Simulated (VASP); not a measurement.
# LaBi2ClO4 (P4/mmm) in VASP: notebook

LaBi2ClO4 is run at these levels: r2SCAN+D3(BJ); tasks: single point.

All numbers are computed with VASP 6.6.1; they aren't measurements. Logs are shortened: lines on timing, memory, paths and dates and some standing lists are left out, and cuts for length are marked.

### Step 1. The cell of the first run

It takes space group P4/mmm (No. 123, tetragonal). Conventional cell: a = 3.943 Å, b = 3.943 Å, c = 9.082 Å, α = 90.00°, β = 90.00°, γ = 90.00°. La (site symmetry 4/mmm) has 8 O at 2.49 Å within 3.3 Å. Bi (site symmetry 4mm) has 4 O at 2.24 Å within 3.0 Å. Cl (site symmetry 4/mmm) has 8 Bi at 3.40 Å and 8 O at 3.61 Å and 4 Cl at 3.94 Å and 2 La at 4.54 Å within 4.6 Å. O (site symmetry 2mm) has 2 Bi at 2.24 Å and 2 La at 2.49 Å and 5 O at 2.79 to 3.04 Å within 3.1 Å.

### Step 2. Single point, r2SCAN+D3(BJ)

The input, POSCAR:

```
LaBi2ClO4
1.0
    3.9428966375      0.0000000000      0.0000000000
    0.0000000000      3.9428966375      0.0000000000
    0.0000000000      0.0000000000      9.0824023769
La Bi Cl O
1 2 1 4
Direct
    0.0000000000      0.0000000000      0.0000000000
    0.5000000000      0.5000000000      0.2848695627
    0.5000000000      0.5000000000      0.7151304373
    0.0000000000      0.0000000000      0.5000000000
    0.0000000000      0.5000000000      0.1672670258
    0.0000000000      0.5000000000      0.8327329742
    0.5000000000      0.0000000000      0.1672670258
    0.5000000000      0.0000000000      0.8327329742
```

The input, INCAR.step1:

```
ALGO = Normal
EDIFF = 1E-4
ENCUT = 520
GGA = PE
ISMEAR = 0
LASPH = T
LCHARG = F
LREAL = F
LWAVE = T
NBANDS = 46
NELM = 60
PREC = Accurate
SIGMA = 0.01
```

The input, INCAR.step2:

```
ALGO = Normal
EDIFF = 1E-6
ENCUT = 520
ISIF = 2
ISMEAR = 0
ISTART = 1
IVDW = 12
LASPH = T
LCHARG = F
LMIXTAU = T
LREAL = F
LWAVE = F
METAGGA = R2SCAN
NBANDS = 46
NELM = 60
PREC = Accurate
SIGMA = 0.01
VDW_A1 = 0.49484001
VDW_A2 = 5.73083694
VDW_S6 = 1.0
VDW_S8 = 0.78981345
```

The input, KPOINTS:

```
k-points
0
Gamma
  6 6 3
```

Potentials or basis: VASP PAW PBE potentials, release 64 (La, Bi_d, Cl, O).

Command:

```
$ cat potpaw_PBE.64/La/POTCAR potpaw_PBE.64/Bi_d/POTCAR potpaw_PBE.64/Cl/POTCAR potpaw_PBE.64/O/POTCAR > POTCAR
$ cp INCAR.step1 INCAR
$ mpirun -np 1 vasp_std > vasp.out
$ cp INCAR.step2 INCAR
$ mpirun -np 1 vasp_std > vasp.out
```

OUTCAR:

```text
EDIFF = 1E-6
   ENCUT = 520
   ISIF = 2
   ISMEAR = 0
   ISTART = 1
   IVDW = 12
   LASPH = T
   LREAL = F
   METAGGA = R2SCAN
   NELM = 60
   PREC = Accurate
 IVDW          = 12

 ion  position               nearest neighbor table
   1  0.000  0.000  0.000-   5 2.49   6 2.49   7 2.49   8 2.49   5 2.49   6 2.49   7 2.49   8 2.49
                             2 3.80   3 3.80   2 3.80   3 3.80   2 3.80   3 3.80   2 3.80   3 3.80
   2  0.500  0.500  0.285-   5 2.24   7 2.24   7 2.24   5 2.24   1 3.80   1 3.80   1 3.80   1 3.80
                             3 3.91
   3  0.500  0.500  0.715-   6 2.24   8 2.24   8 2.24   6 2.24   1 3.80   1 3.80   1 3.80   1 3.80
                             2 3.91
   4  0.000  0.000  0.500-
   5  0.000  0.500  0.167-   2 2.24   2 2.24   1 2.49   1 2.49
   6  0.000  0.500  0.833-   3 2.24   3 2.24   1 2.49   1 2.49
   7  0.500  0.000  0.167-   2 2.24   2 2.24   1 2.49   1 2.49
   8  0.500  0.000  0.833-   3 2.24   3 2.24   1 2.49   1 2.49

  LATTYP: Found a simple tetragonal cell.
 ALAT       =     3.9428966375
 C/A-ratio  =     2.3034847758

  Lattice vectors:

 A1 = (   3.9428966375,   0.0000000000,   0.0000000000)
 A2 = (   0.0000000000,   3.9428966375,   0.0000000000)
 A3 = (   0.0000000000,   0.0000000000,   9.0824023769)

Analysis of symmetry for initial positions (statically):
=====================================================================
 Subroutine PRICEL returns:
 Original cell was already a primitive cell.

 Routine SETGRP: Setting up the symmetry group for a
 simple tetragonal supercell.

 Subroutine GETGRP returns: Found 16 space group operations
 (whereof 16 operations were pure point group operations)
 out of a pool of 16 trial point group operations.

The static configuration has the point symmetry D_4h.

Analysis of symmetry for dynamics (positions and initial velocities):
=====================================================================
 Subroutine PRICEL returns:
 Original cell was already a primitive cell.

 Routine SETGRP: Setting up the symmetry group for a
 simple tetragonal supercell.

 Subroutine GETGRP returns: Found 16 space group operations
 (whereof 16 operations were pure point group operations)
 out of a pool of 16 trial point group operations.

The dynamic configuration has the point symmetry D_4h.

 Subroutine INISYM returns: Found 16 space group operations
 (whereof 16 operations are pure point group operations),
 and found     1 'primitive' translations

----------------------------------------------------------------------------------------

                                     Primitive cell

  volume of cell :     141.1990

  direct lattice vectors                    reciprocal lattice vectors
     3.942896638  0.000000000  0.000000000     0.253620648  0.000000000  0.000000000
     0.000000000  3.942896638  0.000000000     0.000000000  0.253620648  0.000000000
     0.000000000  0.000000000  9.082402377     0.000000000  0.000000000  0.110103028

  length of vectors
     3.942896638  3.942896638  9.082402377     0.253620648  0.253620648  0.110103028

  position of ions in fractional coordinates (direct lattice)
     0.000000000  0.000000000  0.000000000
     0.500000000  0.500000000  0.284869563
     0.500000000  0.500000000  0.715130437
     0.000000000  0.000000000  0.500000000
     0.000000000  0.500000000  0.167267026
     0.000000000  0.500000000  0.832732974
     0.500000000  0.000000000  0.167267026
     0.500000000  0.000000000  0.832732974

  ion indices of the primitive-cell ions
   primitive index   ion index
                 1           1
                 2           2
                 3           3
                 4           4
                 5           5
                 6           6
                 7           7
                 8           8

----------------------------------------------------------------------------------------

 KPOINTS: k-points

Automatic generation of k-mesh.
 Grid dimensions read from file:
 generate k-points for:    6    6    3

 Generating k-lattice:

  Cartesian coordinates                     Fractional coordinates (reciprocal lattice)
     0.042270108  0.000000000  0.000000000     0.166666667  0.000000000  0.000000000
     0.000000000  0.042270108  0.000000000     0.000000000  0.166666667  0.000000000
     0.000000000  0.000000000  0.036701009     0.000000000  0.000000000  0.333333333

  Length of vectors
     0.042270108  0.042270108  0.036701009

  Shift w.r.t. Gamma in fractional coordinates (k-lattice)
     0.000000000  0.000000000  0.000000000

 Subroutine IBZKPT returns following result:
 ===========================================

 Found     20 irreducible k-points:

 Following reciprocal coordinates:
            Coordinates               Weight
  0.000000  0.000000  0.000000      1.000000
  0.166667  0.000000  0.000000      4.000000
  0.333333  0.000000  0.000000      4.000000
  0.500000  0.000000  0.000000      2.000000
  0.166667  0.166667  0.000000      4.000000
  0.333333  0.166667  0.000000      8.000000
[... 12 lines left out ...]
  0.500000  0.333333  0.333333      8.000000
  0.500000  0.500000  0.333333      2.000000
   k-points           NKPTS =     20   k-points in BZ     NKDIM =     20   number of bands    NBANDS=     46
   number of dos      NEDOS =    301   number of ions     NIONS =      8
   total plane-waves  NPLWV =  63000
   dimension x,y,z NGX =    30 NGY =   30 NGZ =   70
   dimension x,y,z NGXF=    60 NGYF=   60 NGZF=  140
   ions per type =               1   2   1   4
   NGX,Y,Z   is equivalent  to a cutoff of  12.65, 12.65, 12.81 a.u.
   NGXF,Y,Z  is equivalent  to a cutoff of  25.30, 25.30, 25.63 a.u.
 SYSTEM =  unknown system
   PREC   = accura    normal or accurate (medium, high low for compatibility)
   ISTART =      1    job   : 0-new  1-cont  2-samecut
   ICHARG =      0    charge: 1-file 2-atom 10-const
   ISPIN  =      1    spin polarized calculation?
   LNONCOLLINEAR =      F non collinear calculations
   LSORBIT =      F    spin-orbit coupling
   LASPH  =      T    aspherical Exc in radial PAW
   ENCUT  =  520.0 eV  38.22 Ry    6.18 a.u.   7.33  7.33 16.89*2*pi/ulx,y,z
   NELM   =     60;   NELMIN=  2; NELMDL=  0     # of ELM steps
   EDIFF  = 0.1E-05   stopping-criterion for ELM
   LREAL  =      F    real-space projection
   EDIFFG = 0.1E-04   stopping-criterion for IOM
   NSW    =      0    number of steps for IOM
   IBRION =     -1    ionic relax: 0-MD 1-quasi-New 2-CG
   NFREE  =      0    steps in history (QN), initial steepest desc. (CG)
   ISIF   =      2    stress and relaxation
   ISYM   =      2    0-nonsym 1-usesym 2-fastsym
   POTIM  = 0.5000    time-step for ionic-motion
   TEBEG  =    0.0;   TEEND  =   0.0 temperature during run
   PSTRESS=    0.0 pullay stress
   NELECT =      72.0000    total number of electrons
   NUPDOWN=      -1.0000    fix difference up-down
   EMIN   =  10.00;   EMAX   =-10.00  energy-range for DOS
   EFERMI =   0.00;   METHOD = LEGACY
   ISMEAR =     0;   SIGMA  =   0.01  broadening in eV -4-tet -1-fermi 0-gaus
   EFERMI_NEDOS =   21; number of points for ismear=-14 and -15
   IALGO  =     38    algorithm
   IMIX   =      4    mixing-type and parameters
     AMIX     =   0.40;   BMIX     =  1.00
     AMIX_MAG =   1.60;   BMIX_MAG =  1.00
  volume/ion in A,a.u.               =      17.65       119.11
  Fermi-wavevector in a.u.,A,eV,Ry     =   1.307902  2.471576 23.274225  1.710607
  Thomas-Fermi vector in A             =   2.438605
   LORBIT       =      0    0 simple, 1 ext, 2 COOP (PROOUT), +10 PAW based schemes
   METAGGA = R2SCAN    functional components
   LHFCALC =     F    Hartree Fock is set to
   AEXX    =    0.0000 exact exchange contribution
   IVDW    =    12    specifies the selected vdW correction
   LEPSILON=     F    determine dielectric tensor
   LRPA    =     F    only Hartree local field effects (RPA)
 non-spin polarized calculation
 Gauss-broadening in eV      SIGMA  =   0.01
  energy-cutoff  :      520.00
  volume of cell :      141.20
 maximum number of plane-waves:      3849
 NGX is ok and might be reduce to    30
   NGX = 15   NGY = 15   NGZ = 33

 number of electron      71.9999984 magnetization

 Free energy of the ion-electron system (eV)
  ---------------------------------------------------
  ext. energy  EPLUGINS =         0.00000000
  ---------------------------------------------------
  free energy    TOTEN  =      -194.20687179 eV

  energy without entropy =     -194.20687179  energy(sigma->0) =     -194.20687179

 E-fermi :   4.9085     XC(G=0): -10.8545

 val. band max:        4.8390011936   @ k =   0.5000   0.0000   0.3333
 cond. band min:       6.5081231934   @ k =   0.0000   0.0000   0.0000
 fundamental gap:      1.6691219999
 Fermi energy:         4.9085286677

 k-point     1 :       0.0000    0.0000    0.0000
  band No.  band energies     occupation
      1     -25.5523      2.00000
      2     -17.6918      2.00000
      3     -17.6884      2.00000
      4     -17.5378      2.00000
      5     -17.5159      2.00000
      6     -17.5079      2.00000
[... 38 lines left out ...]
     45      11.3611      0.00000
     46      11.4224      0.00000

 k-point     2 :       0.1667    0.0000    0.0000
  band No.  band energies     occupation
      1     -25.5342      2.00000
      2     -17.6771      2.00000
      3     -17.6726      2.00000
      4     -17.5461      2.00000
      5     -17.5358      2.00000
      6     -17.5086      2.00000
[... 38 lines left out ...]
     45      11.3555      0.00000
     46      11.4880      0.00000

 k-point     3 :       0.3333    0.0000    0.0000
  band No.  band energies     occupation
      1     -25.4977      2.00000
      2     -17.6483      2.00000
      3     -17.6443      2.00000
      4     -17.5777      2.00000
      5     -17.5746      2.00000
      6     -17.5058      2.00000
[... 822 lines left out ...]
     45      11.1086      0.00000
     46      11.1752      0.00000

 k-point    20 :       0.5000    0.5000    0.3333
  band No.  band energies     occupation
      1     -25.4076      2.00000
      2     -17.6356      2.00000
      3     -17.6356      2.00000
      4     -17.6266      2.00000
      5     -17.6266      2.00000
      6     -17.4925      2.00000
[... 38 lines left out ...]
     45      11.0464      0.00000
     46      11.1773      0.00000

------------------------ aborting loop because EDIFF is reached ----------------------------------------

 Edisp (eV)   -1.00710

 E8    (eV) :    -0.3541

  FORCE on cell =-STRESS in cart. coord.  units (eV):
  Direction    XX          YY          ZZ          XY          YZ          ZX
  --------------------------------------------------------------------------------------
  -------------------------------------------------------------------------------------
  Total       0.00411     0.00411    -0.20922     0.00000     0.00000     0.00000
  in kB       0.04663     0.04663    -2.37406     0.00000     0.00000     0.00000
  external pressure =       -0.76 kB  Pullay stress =        0.00 kB

 VOLUME and BASIS-vectors are now :
 -----------------------------------------------------------------------------
  energy-cutoff  :      520.00
  volume of cell :      141.20
      direct lattice vectors                 reciprocal lattice vectors
     3.942896638  0.000000000  0.000000000     0.253620648  0.000000000  0.000000000
     0.000000000  3.942896638  0.000000000     0.000000000  0.253620648  0.000000000
     0.000000000  0.000000000  9.082402377     0.000000000  0.000000000  0.110103028

 POSITION                                       TOTAL-FORCE (eV/Angst)
 -----------------------------------------------------------------------------------
      0.00000      0.00000      0.00000         0.000000      0.000000      0.000000
      1.97145      1.97145      2.58730        -0.000000      0.000000      0.129760
      1.97145      1.97145      6.49510         0.000000     -0.000000     -0.129760
      0.00000      0.00000      4.54120         0.000000      0.000000      0.000000
      0.00000      1.97145      1.51919         0.000000      0.000000     -0.077514
      0.00000      1.97145      7.56322         0.000000      0.000000      0.077514
      1.97145      0.00000      1.51919         0.000000      0.000000     -0.077514
      1.97145      0.00000      7.56322         0.000000      0.000000      0.077514
 -----------------------------------------------------------------------------------
    total drift:                                0.000000      0.000000      0.000000

  FREE ENERGIE OF THE ION-ELECTRON SYSTEM (eV)
  ---------------------------------------------------
  free  energy   TOTEN  =      -195.2139761478 eV

  energy  without entropy=     -195.2139761478  energy(sigma->0) =     -195.21397615
```

Run time: 6.2 min. Hardware: 1 thread of AMD EPYC 9R45 (Zen 5), shared host; peak memory 0.32 GiB.

What came out:

| Property | Result |
| --- | --- |
| Free energy | -195.2140 eV |
| Pressure | -0.1 GPa |
| Largest force | 0.130 eV/Å |
| Band gap on the k mesh | 1.67 eV (least direct gap 2.04 eV) |
| Dispersion energy per atom | -0.126 eV |

Forces in eV/Å, atoms in the order of the input:
```
La   0.000  0.000  0.000
Bi   0.000  0.000  0.130
Bi   0.000  0.000 -0.130
Cl   0.000  0.000  0.000
O    0.000  0.000 -0.078
O    0.000  0.000  0.078
O    0.000  0.000 -0.078
O    0.000  0.000  0.078
```

Stress tensor (GPa, compression positive):
```
 0.00  0.00  0.00
 0.00  0.00  0.00
 0.00  0.00 -0.24
```

Caveat: three body term missing; the PAW data sets were made with another functional, which shifts forces and pressure a little; spin-orbit coupling is left out, which moves the levels of the heavy elements.

### Step 3. Single point, r2SCAN+D3(BJ)

POSCAR is that of step 2.

The input, INCAR.step1:

```
SYSTEM = LaBi2ClO4
ALGO = Normal
EDIFF = 1E-4
ENCUT = 520
GGA = PE
ISMEAR = 0
LASPH = .TRUE.
LCHARG = .FALSE.
LREAL = .FALSE.
LWAVE = .TRUE.
NBANDS = 46
NELM = 100
PREC = Accurate
SIGMA = 0.01
```

The input, INCAR.step2:

```
SYSTEM = LaBi2ClO4
ALGO = Normal
EDIFF = 1E-6
ENCUT = 520
ISIF = 2
ISMEAR = 0
ISTART = 1
IVDW = 12
LASPH = .TRUE.
LCHARG = .FALSE.
LMIXTAU = .TRUE.
LREAL = .FALSE.
LWAVE = .FALSE.
METAGGA = R2SCAN
NBANDS = 46
NELM = 100
PREC = Accurate
SIGMA = 0.01
VDW_A1 = 0.49484001
VDW_A2 = 5.73083694
VDW_S6 = 1.0
VDW_S8 = 0.78981345
```

The input, KPOINTS:

```
k-points
0
G
  6 6 3
  0 0 0
```

Potentials or basis: VASP PAW PBE potentials, release 64 (La, Bi_d, Cl, O).

Command:

```
$ cat potpaw_PBE.64/La/POTCAR potpaw_PBE.64/Bi_d/POTCAR potpaw_PBE.64/Cl/POTCAR potpaw_PBE.64/O/POTCAR > POTCAR
$ cp INCAR.step1 INCAR
$ mpirun -np 1 vasp_std > vasp.out
$ cp INCAR.step2 INCAR
$ mpirun -np 1 vasp_std > vasp.out
```

It took 6.1 min on 1 thread of AMD EPYC 9R45 (Zen 5), shared host; peak memory 0.32 GiB.

It converged, with:

* Free energy: -195.2140 eV
* Pressure: -0.1 GPa
* Largest force: 0.130 eV/Å
* Band gap on the k mesh: 1.67 eV (least direct gap 2.04 eV)
* Dispersion energy per atom: -0.126 eV

Forces on the atoms (eV/Å):
```
La   0.000  0.000  0.000
Bi   0.000  0.000  0.130
Bi   0.000  0.000 -0.130
Cl   0.000  0.000  0.000
O    0.000  0.000 -0.078
O    0.000  0.000  0.078
O    0.000  0.000 -0.078
O    0.000  0.000  0.078
```

Stress tensor (GPa, compression positive):
```
 0.00  0.00  0.00
 0.00  0.00  0.00
 0.00  0.00 -0.24
```

Levels at points of the mesh, in eV from the valence-band top:
```tsv
k point	band 33	band 34	band 35	band 36	band 37	band 38	band 39	band 40
(0.00, 0.00, 0.00)	-1.07	-0.48	-0.48	-0.37	1.67	4.25	6.12	6.15
(0.50, 0.00, 0.00)	-0.86	-0.64	-0.23	-0.16	3.95	4.94	5.72	5.92
(0.50, 0.50, 0.00)	-0.68	-0.60	-0.45	-0.24	4.30	4.74	4.74	5.83
```

Caveat: three body term missing; the PAW data sets were made with another functional, which shifts forces and pressure a little; spin-orbit coupling is left out, which moves the levels of the heavy elements.

### Step 4. Single point, r2SCAN+D3(BJ)

This run uses another cell than the first one, of 18.56 Å³/atom.

The input, POSCAR:

```
LaBi2ClO4
1.0
    3.9888970000      0.0000000000      0.0000000000
    0.0000000000      3.9888970000      0.0000000000
    0.0000000000      0.0000000000      9.3331850000
La Bi Cl O
1 2 1 4
Direct
    0.0000000000      0.0000000000      0.0000000000
    0.5000000000      0.5000000000      0.2783770000
    0.5000000000      0.5000000000      0.7216230000
    0.0000000000      0.0000000000      0.5000000000
    0.0000000000      0.5000000000      0.1616560000
    0.0000000000      0.5000000000      0.8383440000
    0.5000000000      0.0000000000      0.1616560000
    0.5000000000      0.0000000000      0.8383440000
```

The input, INCAR.step1:

```
SYSTEM = LaBi2ClO4
  PREC = Accurate
  ENCUT = 520
  ISMEAR = 0
  SIGMA = 0.01
  LREAL = .False.
  LASPH = .True.
  NELM = 80
  NBANDS = 46
  GGA = PE
  ALGO = Normal
  EDIFF = 1E-4
  LWAVE = .True.
  LCHARG = .False.
```

The input, INCAR.step2:

```
SYSTEM = LaBi2ClO4
  PREC = Accurate
  ENCUT = 520
  EDIFF = 1E-6
  ISMEAR = 0
  SIGMA = 0.01
  LREAL = .False.
  LASPH = .True.
  NELM = 80
  ALGO = Normal
  ISIF = 2
  LWAVE = .False.
  LCHARG = .True.
  METAGGA = R2SCAN
  LMIXTAU = .True.
  IVDW = 12
  VDW_S6 = 1.0
  VDW_S8 = 0.78981345
  VDW_A1 = 0.49484001
  VDW_A2 = 5.73083694
  LELF = .True.
  LVHAR = .True.
  NBANDS = 46
  ISTART = 1
```

The input, KPOINTS:

```
regular mesh
0
Gamma
  6 6 3
  0 0 0
```

Command:

```
$ cat potpaw_PBE.64/La/POTCAR potpaw_PBE.64/Bi_d/POTCAR potpaw_PBE.64/Cl/POTCAR potpaw_PBE.64/O/POTCAR > POTCAR
$ cp INCAR.step1 INCAR
$ mpirun -np 1 vasp_std > vasp.out
$ cp INCAR.step2 INCAR
$ mpirun -np 1 vasp_std > vasp.out
```

Wall time 6.5 min (1 thread of AMD EPYC 9R45 (Zen 5), shared host); peak memory 0.33 GiB.

Results (log left out):

| Item | Value |
| --- | --- |
| Free energy | -195.1303 eV |
| Pressure | -3.6 GPa |
| Largest force | 0.331 eV/Å |
| Band gap on the k mesh | 1.74 eV (least direct gap 2.05 eV) |
| Dispersion energy per atom | -0.120 eV |

Forces in eV/Å, atoms in the order of the input:
```
La   0.000  0.000  0.000
Bi   0.000  0.000 -0.331
Bi   0.000  0.000  0.331
Cl   0.000  0.000  0.000
O    0.000  0.000  0.226
O    0.000  0.000 -0.226
O    0.000  0.000  0.226
O    0.000  0.000 -0.226
```

Stress tensor (GPa, compression positive):
```
-3.78  0.00  0.00
 0.00 -3.78  0.00
 0.00  0.00 -3.35
```

Levels at points of the mesh, in eV from the valence-band top:
| k point | band 32 | band 33 | band 34 | band 35 | band 36 | band 37 | band 38 | band 39 | band 40 | band 41 |
| --- | --- | --- | --- | --- | --- | --- | --- | --- | --- | --- |
| (0.00, 0.00, 0.00) | -0.99 | -0.92 | -0.37 | -0.37 | -0.31 | 1.74 | 3.94 | 6.15 | 6.15 | 6.23 |
| (0.50, 0.00, 0.00) | -1.05 | -0.73 | -0.55 | -0.26 | -0.18 | 3.86 | 4.90 | 5.73 | 5.74 | 5.75 |
| (0.50, 0.50, 0.00) | -0.96 | -0.59 | -0.50 | -0.41 | -0.18 | 4.46 | 4.58 | 4.58 | 5.53 | 5.53 |

Caveat: three body term missing; the cell stands under tension; the PAW data sets were made with another functional, which shifts forces and pressure a little; spin-orbit coupling is left out, which moves the levels of the heavy elements.
